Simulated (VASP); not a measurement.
# TlCuO2 (R-3m) in VASP: single point with B3LYP

Aim: the single point of TlCuO2 with B3LYP.

Program: VASP 6.6.1. These are calculated values, not measurements. Logs are shortened: lines on timing, memory, paths and dates and some standing lists are left out, and cuts for length are marked.

### 1 The cell of the first run

It takes space group R-3m (No. 166, trigonal). The conventional cell has a = 3.537 Å, b = 3.537 Å, c = 17.727 Å, α = 90.00°, β = 90.00°, γ = 120.00°. Tl (site symmetry -3m) has 6 O at 2.33 Å within 3.1 Å. Within 2.4 Å of Cu (site symmetry -3m) lie 2 O at 1.83 Å. Within 2.4 Å of O (site symmetry 3m) lie 1 Cu at 1.83 Å and 3 Tl at 2.33 Å.

### 2 Single point, B3LYP

Input file POSCAR:

```
TlCuO2
1.0
    1.7683309200      1.0209463300      5.9089067800
   -1.7683309200      1.0209463300      5.9089067800
    0.0000000000     -2.0418926600      5.9089067800
Tl Cu O
1 1 2
Direct
    0.0000000000      0.0000000000      0.0000000000
    0.5000000000      0.5000000000      0.5000000000
    0.3970360000      0.3970360000      0.3970360000
    0.6029640000      0.6029640000      0.6029640000
```

Input file INCAR.step1:

```
PREC = Accurate
ENCUT = 520
EDIFF = 1E-5
ISMEAR = 0
SIGMA = 0.01
LREAL = False
LASPH = True
NELM = 120
ALGO = Normal
ISIF = 2
LWAVE = True
NBANDS = 26
GGA = PE
GGA_COMPAT = False
```

Input file INCAR.step2:

```
PREC = Accurate
ENCUT = 520
EDIFF = 1E-6
ISMEAR = 0
SIGMA = 0.01
LREAL = False
LASPH = True
NELM = 120
ALGO = Normal
ISIF = 2
LWAVE = False
LCHARG = True
GGA = B3
LHFCALC = True
AEXX = 0.2
AGGAX = 0.72
AGGAC = 0.81
ALDAC = 0.19
PRECFOCK = Normal
LELF = True
LVHAR = True
NBANDS = 26
ISTART = 1
GGA_COMPAT = False
```

Input file KPOINTS:

```
regular mesh
0
Gamma
  2 2 2
```

Potentials or basis: VASP PAW PBE potentials, release 64 (Tl_d, Cu, O).

Launch:

```console
$ cat potpaw_PBE.64/Tl_d/POTCAR potpaw_PBE.64/Cu/POTCAR potpaw_PBE.64/O/POTCAR > POTCAR
$ cp INCAR.step1 INCAR
$ mpirun -np 1 vasp_std > vasp.out
$ cp INCAR.step2 INCAR
$ mpirun -np 1 vasp_std > vasp.out
```

OUTCAR:

```text
PREC = Accurate
   ENCUT = 520
   EDIFF = 1E-6
   ISMEAR = 0
   LREAL = False
   LASPH = True
   NELM = 120
   ISIF = 2
   GGA = B3
   LHFCALC = True
   AEXX = 0.2
   PRECFOCK = Normal
   ISTART = 1

 ion  position               nearest neighbor table
   1  0.000  0.000  0.000-   4 2.33   3 2.33   4 2.33   4 2.33   3 2.33   3 2.33
   2  0.500  0.500  0.500-   3 1.83   4 1.83
   3  0.397  0.397  0.397-   2 1.83   1 2.33   1 2.33   1 2.33
   4  0.603  0.603  0.603-   2 1.83   1 2.33   1 2.33   1 2.33

  LATTYP: Found a trigonal (rhomboedric) cell.
 ALAT       =     6.2517601510
 COS(alpha) =     0.8399880345

  Lattice vectors:

 A1 = (   1.7683309200,   1.0209463300,   5.9089067800)
 A2 = (  -1.7683309200,   1.0209463300,   5.9089067800)
 A3 = (   0.0000000000,  -2.0418926600,   5.9089067800)

Analysis of symmetry for initial positions (statically):
=====================================================================
 Subroutine PRICEL returns:
 Original cell was already a primitive cell.

 Routine SETGRP: Setting up the symmetry group for a
 trigonal (rhombohedral) supercell.

 Subroutine GETGRP returns: Found 12 space group operations
 (whereof 12 operations were pure point group operations)
 out of a pool of 12 trial point group operations.

The static configuration has the point symmetry D_3d.

Analysis of symmetry for dynamics (positions and initial velocities):
=====================================================================
 Subroutine PRICEL returns:
 Original cell was already a primitive cell.

 Routine SETGRP: Setting up the symmetry group for a
 trigonal (rhombohedral) supercell.

 Subroutine GETGRP returns: Found 12 space group operations
 (whereof 12 operations were pure point group operations)
 out of a pool of 12 trial point group operations.

The dynamic configuration has the point symmetry D_3d.

 Subroutine INISYM returns: Found 12 space group operations
 (whereof 12 operations are pure point group operations),
 and found     1 'primitive' translations

----------------------------------------------------------------------------------------

                                     Primitive cell

  volume of cell :      64.0066

  direct lattice vectors                    reciprocal lattice vectors
     1.768330920  1.020946330  5.908906780     0.282752507  0.163247236  0.056412014
    -1.768330920  1.020946330  5.908906780    -0.282752507  0.163247236  0.056412014
     0.000000000 -2.041892660  5.908906780     0.000000000 -0.326494472  0.056412014

  length of vectors
     6.251760151  6.251760151  6.251760150     0.331332092  0.331332092  0.331332093

  position of ions in fractional coordinates (direct lattice)
     0.000000000  0.000000000  0.000000000
     0.500000000  0.500000000  0.500000000
     0.397036000  0.397036000  0.397036000
     0.602964000  0.602964000  0.602964000

  ion indices of the primitive-cell ions
   primitive index   ion index
                 1           1
                 2           2
                 3           3
                 4           4

----------------------------------------------------------------------------------------

 KPOINTS: regular mesh

Automatic generation of k-mesh.
 Grid dimensions read from file:
 generate k-points for:    2    2    2

 Generating k-lattice:

  Cartesian coordinates                     Fractional coordinates (reciprocal lattice)
     0.141376253  0.081623618  0.028206007     0.500000000 -0.000000000  0.000000000
    -0.141376253  0.081623618  0.028206007    -0.000000000  0.500000000  0.000000000
     0.000000000 -0.163247236  0.028206007     0.000000000  0.000000000  0.500000000

  Length of vectors
     0.165666046  0.165666046  0.165666046

  Shift w.r.t. Gamma in fractional coordinates (k-lattice)
     0.000000000  0.000000000  0.000000000

 Subroutine IBZKPT returns following result:
 ===========================================

 Found      4 irreducible k-points:

 Following reciprocal coordinates:
            Coordinates               Weight
  0.000000  0.000000  0.000000      1.000000
  0.500000 -0.000000  0.000000      3.000000
  0.500000  0.500000  0.000000      3.000000
  0.500000  0.500000  0.500000      1.000000
   k-points           NKPTS =      4   k-points in BZ     NKDIM =      8   number of bands    NBANDS=     26
   number of dos      NEDOS =    301   number of ions     NIONS =      4
   total plane-waves  NPLWV = 110592
   dimension x,y,z NGX =    48 NGY =   48 NGZ =   48
   dimension x,y,z NGXF=    96 NGYF=   96 NGZF=   96
   ions per type =               1   1   2
   NGX,Y,Z   is equivalent  to a cutoff of  12.76, 12.76, 12.76 a.u.
   NGXF,Y,Z  is equivalent  to a cutoff of  25.53, 25.53, 25.53 a.u.
 SYSTEM =  unknown system
   PREC   = accura    normal or accurate (medium, high low for compatibility)
   ISTART =      1    job   : 0-new  1-cont  2-samecut
   ICHARG =      0    charge: 1-file 2-atom 10-const
   ISPIN  =      1    spin polarized calculation?
   LNONCOLLINEAR =      F non collinear calculations
   LSORBIT =      F    spin-orbit coupling
   LASPH  =      T    aspherical Exc in radial PAW
   ENCUT  =  520.0 eV  38.22 Ry    6.18 a.u.  11.62 11.62 11.62*2*pi/ulx,y,z
   NELM   =    120;   NELMIN=  2; NELMDL=  0     # of ELM steps
   EDIFF  = 0.1E-05   stopping-criterion for ELM
   LREAL  =      F    real-space projection
   EDIFFG = 0.1E-04   stopping-criterion for IOM
   NSW    =      0    number of steps for IOM
   IBRION =     -1    ionic relax: 0-MD 1-quasi-New 2-CG
   NFREE  =      0    steps in history (QN), initial steepest desc. (CG)
   ISIF   =      2    stress and relaxation
   ISYM   =      3    0-nonsym 1-usesym 2-fastsym
   POTIM  = 0.5000    time-step for ionic-motion
   TEBEG  =    0.0;   TEEND  =   0.0 temperature during run
   PSTRESS=    0.0 pullay stress
   NELECT =      36.0000    total number of electrons
   NUPDOWN=      -1.0000    fix difference up-down
   EMIN   =  10.00;   EMAX   =-10.00  energy-range for DOS
   EFERMI =   0.00;   METHOD = LEGACY
   ISMEAR =     0;   SIGMA  =   0.01  broadening in eV -4-tet -1-fermi 0-gaus
   EFERMI_NEDOS =   21; number of points for ismear=-14 and -15
   IALGO  =     38    algorithm
   IMIX   =      1    mixing-type and parameters
     AMIX     =   0.40;   BMIX     =  1.00
     AMIX_MAG =   1.60;   BMIX_MAG =  1.00
  volume/ion in A,a.u.               =      16.00       107.98
  Fermi-wavevector in a.u.,A,eV,Ry     =   1.351349  2.553678 24.846183  1.826143
  Thomas-Fermi vector in A             =   2.478778
   LORBIT       =      0    0 simple, 1 ext, 2 COOP (PROOUT), +10 PAW based schemes
   GGA     = B3    functional components
   LHFCALC =     T    Hartree Fock is set to
   PRECFOCK=normal    Normal, Fast or Accurate (Low or Medium for compatibility)
   ENCUT4O =  -1.0   cutoff for four orbital integrals eV
   NKREDX  =     1    reduce k-point grid by
   NKREDY  =     1    reduce k-point grid by
   NKREDZ  =     1    reduce k-point grid by
   AEXX    =    0.2000 exact exchange contribution
   HFSCREEN=    0.0000 screening length (either q_TF or 0.3 A-1)
   HFSCREENC=   0.0000 screening length for correlation (either q_TF or 0.3 A-1)
   ENCUTFOCK=  -1.0 apply spherical cutoff to Coloumb kernel
   IVDW    =     0    specifies the selected vdW correction
   LEPSILON=     F    determine dielectric tensor
   LRPA    =     F    only Hartree local field effects (RPA)
 non-spin polarized calculation
 Gauss-broadening in eV      SIGMA  =   0.01
  energy-cutoff  :      520.00
  volume of cell :       64.01
 maximum number of plane-waves:      1738
 NGX is ok and might be reduce to    48
  NGX = 36; NGY = 36; NGZ = 36

 number of electron      36.0000007 magnetization

 Free energy of the ion-electron system (eV)
  ---------------------------------------------------
  ext. energy  EPLUGINS =         0.00000000
  ---------------------------------------------------
  free energy    TOTEN  =       -21.30118693 eV

  energy without entropy =      -21.29925865  energy(sigma->0) =      -21.30022279

 E-fermi :   2.8098     XC(G=0):  -8.0601

 val. band max:        2.8067558487   @ k =   0.5000   0.5000   0.0000
 cond. band min:       4.2143483362   @ k =   0.5000   0.5000   0.5000
 fundamental gap:      1.4075924876
 Fermi energy:         2.8098015506

 k-point     1 :       0.0000    0.0000    0.0000
  band No.  band energies     occupation
      1     -16.9213      2.00000
      2     -15.9252      2.00000
      3      -8.8689      2.00000
      4      -8.8689      2.00000
      5      -8.7589      2.00000
      6      -8.3355      2.00000
      7      -8.3355      2.00000
      8      -3.8686      2.00000
      9      -0.2073      2.00000
     10      -0.2073      2.00000
     11      -0.1718      2.00000
     12       0.1109      2.00000
     13       0.1109      2.00000
     14       0.5087      2.00000
     15       0.8417      2.00000
     16       0.8417      2.00000
     17       2.4632      2.00000
     18       2.4632      2.00000
     19       2.4885      2.00000
     20       8.5383      0.00000
     21       9.7579      0.00000
     22      14.9220      0.00000
     23      14.9220      0.00000
     24      17.4731      0.00000
     25      18.0205      0.00000
     26      18.0205      0.00000

 k-point     2 :       0.5000   -0.0000    0.0000
  band No.  band energies     occupation
      1     -16.2734      2.00000
      2     -16.2599      2.00000
      3      -8.7354      2.00000
      4      -8.6669      2.00000
      5      -8.3350      2.00000
      6      -8.1322      2.00000
      7      -7.8936      2.00000
      8      -3.6666      2.00000
      9      -3.0336      2.00000
     10      -1.6814      2.00000
     11      -1.3837      2.00000
     12       0.3732      2.00000
     13       0.6347      2.00000
     14       1.0777      2.00000
     15       1.0950      2.00000
     16       1.6740      2.00000
     17       1.7425      2.00000
     18       2.3189      2.00000
     19       6.4017      0.00000
     20       8.5574      0.00000
     21       8.8909      0.00000
     22      12.6602      0.00000
     23      13.6996      0.00000
     24      14.8996      0.00000
     25      15.2374      0.00000
     26      15.7366      0.00000

 k-point     3 :       0.5000    0.5000    0.0000
  band No.  band energies     occupation
      1     -16.4391      2.00000
      2     -16.0806      2.00000
      3      -8.7529      2.00000
      4      -8.6701      2.00000
      5      -8.3422      2.00000
      6      -8.1321      2.00000
      7      -7.9802      2.00000
      8      -3.8547      2.00000
      9      -2.1392      2.00000
     10      -1.2948      2.00000
     11      -0.8499      2.00000
     12      -0.6487      2.00000
     13      -0.2521      2.00000
     14       0.6377      2.00000
     15       1.0467      2.00000
     16       1.0952      2.00000
     17       2.4240      2.00000
     18       2.8068      1.33333
     19       6.9545      0.00000
     20       8.2383      0.00000
     21      10.5166      0.00000
     22      11.4751      0.00000
     23      13.6550      0.00000
     24      14.4641      0.00000
     25      14.9886      0.00000
     26      15.8902      0.00000

 k-point     4 :       0.5000    0.5000    0.5000
  band No.  band energies     occupation
      1     -16.7514      2.00000
      2     -16.1452      2.00000
      3      -8.8659      2.00000
      4      -8.8659      2.00000
      5      -8.7037      2.00000
      6      -8.3349      2.00000
      7      -8.3349      2.00000
      8      -2.8705      2.00000
      9      -1.9938      2.00000
     10      -0.7353      2.00000
     11      -0.7353      2.00000
     12       0.3722      2.00000
     13       0.8393      2.00000
     14       0.8393      2.00000
     15       1.0373      2.00000
     16       1.0373      2.00000
     17       2.0452      2.00000
     18       2.0452      2.00000
     19       4.2143      0.00000
     20       8.0083      0.00000
     21      10.7368      0.00000
     22      14.8903      0.00000
     23      14.8903      0.00000
     24      15.1138      0.00000
     25      17.8497      0.00000
     26      17.8497      0.00000

------------------------ aborting loop because EDIFF is reached ----------------------------------------

  FORCE on cell =-STRESS in cart. coord.  units (eV):
  Direction    XX          YY          ZZ          XY          YZ          ZX
  --------------------------------------------------------------------------------------
  -------------------------------------------------------------------------------------
  Total        1.6055215      1.6055214     -0.2823089      0.0000000     -0.0000000      0.0000000
  in kB       40.1885052     40.1885050     -7.0665959      0.0000000     -0.0000000      0.0000000
  external PRESSURE =      24.4368047 kB  Pullay stress =       0.0000000 kB

 VOLUME and BASIS-vectors are now :
 -----------------------------------------------------------------------------
  energy-cutoff  :      520.00
  volume of cell :       64.01
      direct lattice vectors                 reciprocal lattice vectors
     1.768330920  1.020946330  5.908906780     0.282752507  0.163247236  0.056412014
    -1.768330920  1.020946330  5.908906780    -0.282752507  0.163247236  0.056412014
     0.000000000 -2.041892660  5.908906780     0.000000000 -0.326494472  0.056412014

 POSITION                                       TOTAL-FORCE (eV/Angst)
 -----------------------------------------------------------------------------------
      0.00000      0.00000      0.00000        -0.000000     -0.000000      0.000000
      0.00000      0.00000      8.86336         0.000000      0.000000      0.000000
      0.00000      0.00000      7.03815        -0.000000      0.000000     -0.125285
      0.00000      0.00000     10.68857        -0.000000     -0.000000      0.125285
 -----------------------------------------------------------------------------------
    total drift:                                0.000026      0.000013     -0.000010

  FREE ENERGIE OF THE ION-ELECTRON SYSTEM (eV)
  ---------------------------------------------------
  free  energy   TOTEN  =       -21.3011869279 eV

  energy  without entropy=      -21.2992586489  energy(sigma->0) =      -21.30022279
```

Run time: 7 min. Hardware: 1 thread of Intel Xeon (Emerald Rapids), shared host; peak memory 0.34 GiB.

What came out:

```yaml
Free_energy: -21.3012 eV
Pressure: 2.4 GPa
Largest_force: 0.125 eV/Å
Band_gap_on_the_k_mesh: zero (bands 18 and 19 overlap by 0.32 eV)
```

Forces on the atoms (eV/Å):
```
Tl   0.000  0.000  0.000
Cu   0.000  0.000  0.000
O    0.000  0.000 -0.125
O    0.000  0.000  0.125
```

Levels at points of the mesh, in eV from the Fermi level:
```csv
k point,band 15,band 16,band 17,band 18,band 19,band 20,band 21,band 22
"(0.00, 0.00, 0.00)",-1.97,-1.97,-0.35,-0.35,-0.32,5.73,6.95,12.11
"(0.50, 0.00, 0.00)",-1.71,-1.14,-1.07,-0.49,3.59,5.75,6.08,9.85
"(0.50, 0.50, 0.00)",-1.76,-1.71,-0.39,0.00,4.14,5.43,7.71,8.67
"(0.50, 0.50, 0.50)",-1.77,-1.77,-0.76,-0.76,1.40,5.20,7.93,12.08
```

Caveat: the k points lie up to 1.04 Å⁻¹ apart, too coarse for converged energies, forces and pressures; the PAW data sets were made with another functional, which shifts forces and pressure a little; spin-orbit coupling is left out, which moves the levels of the heavy elements.

The gap in the log of VASP goes by the Fermi energy; the results here count the filled bands.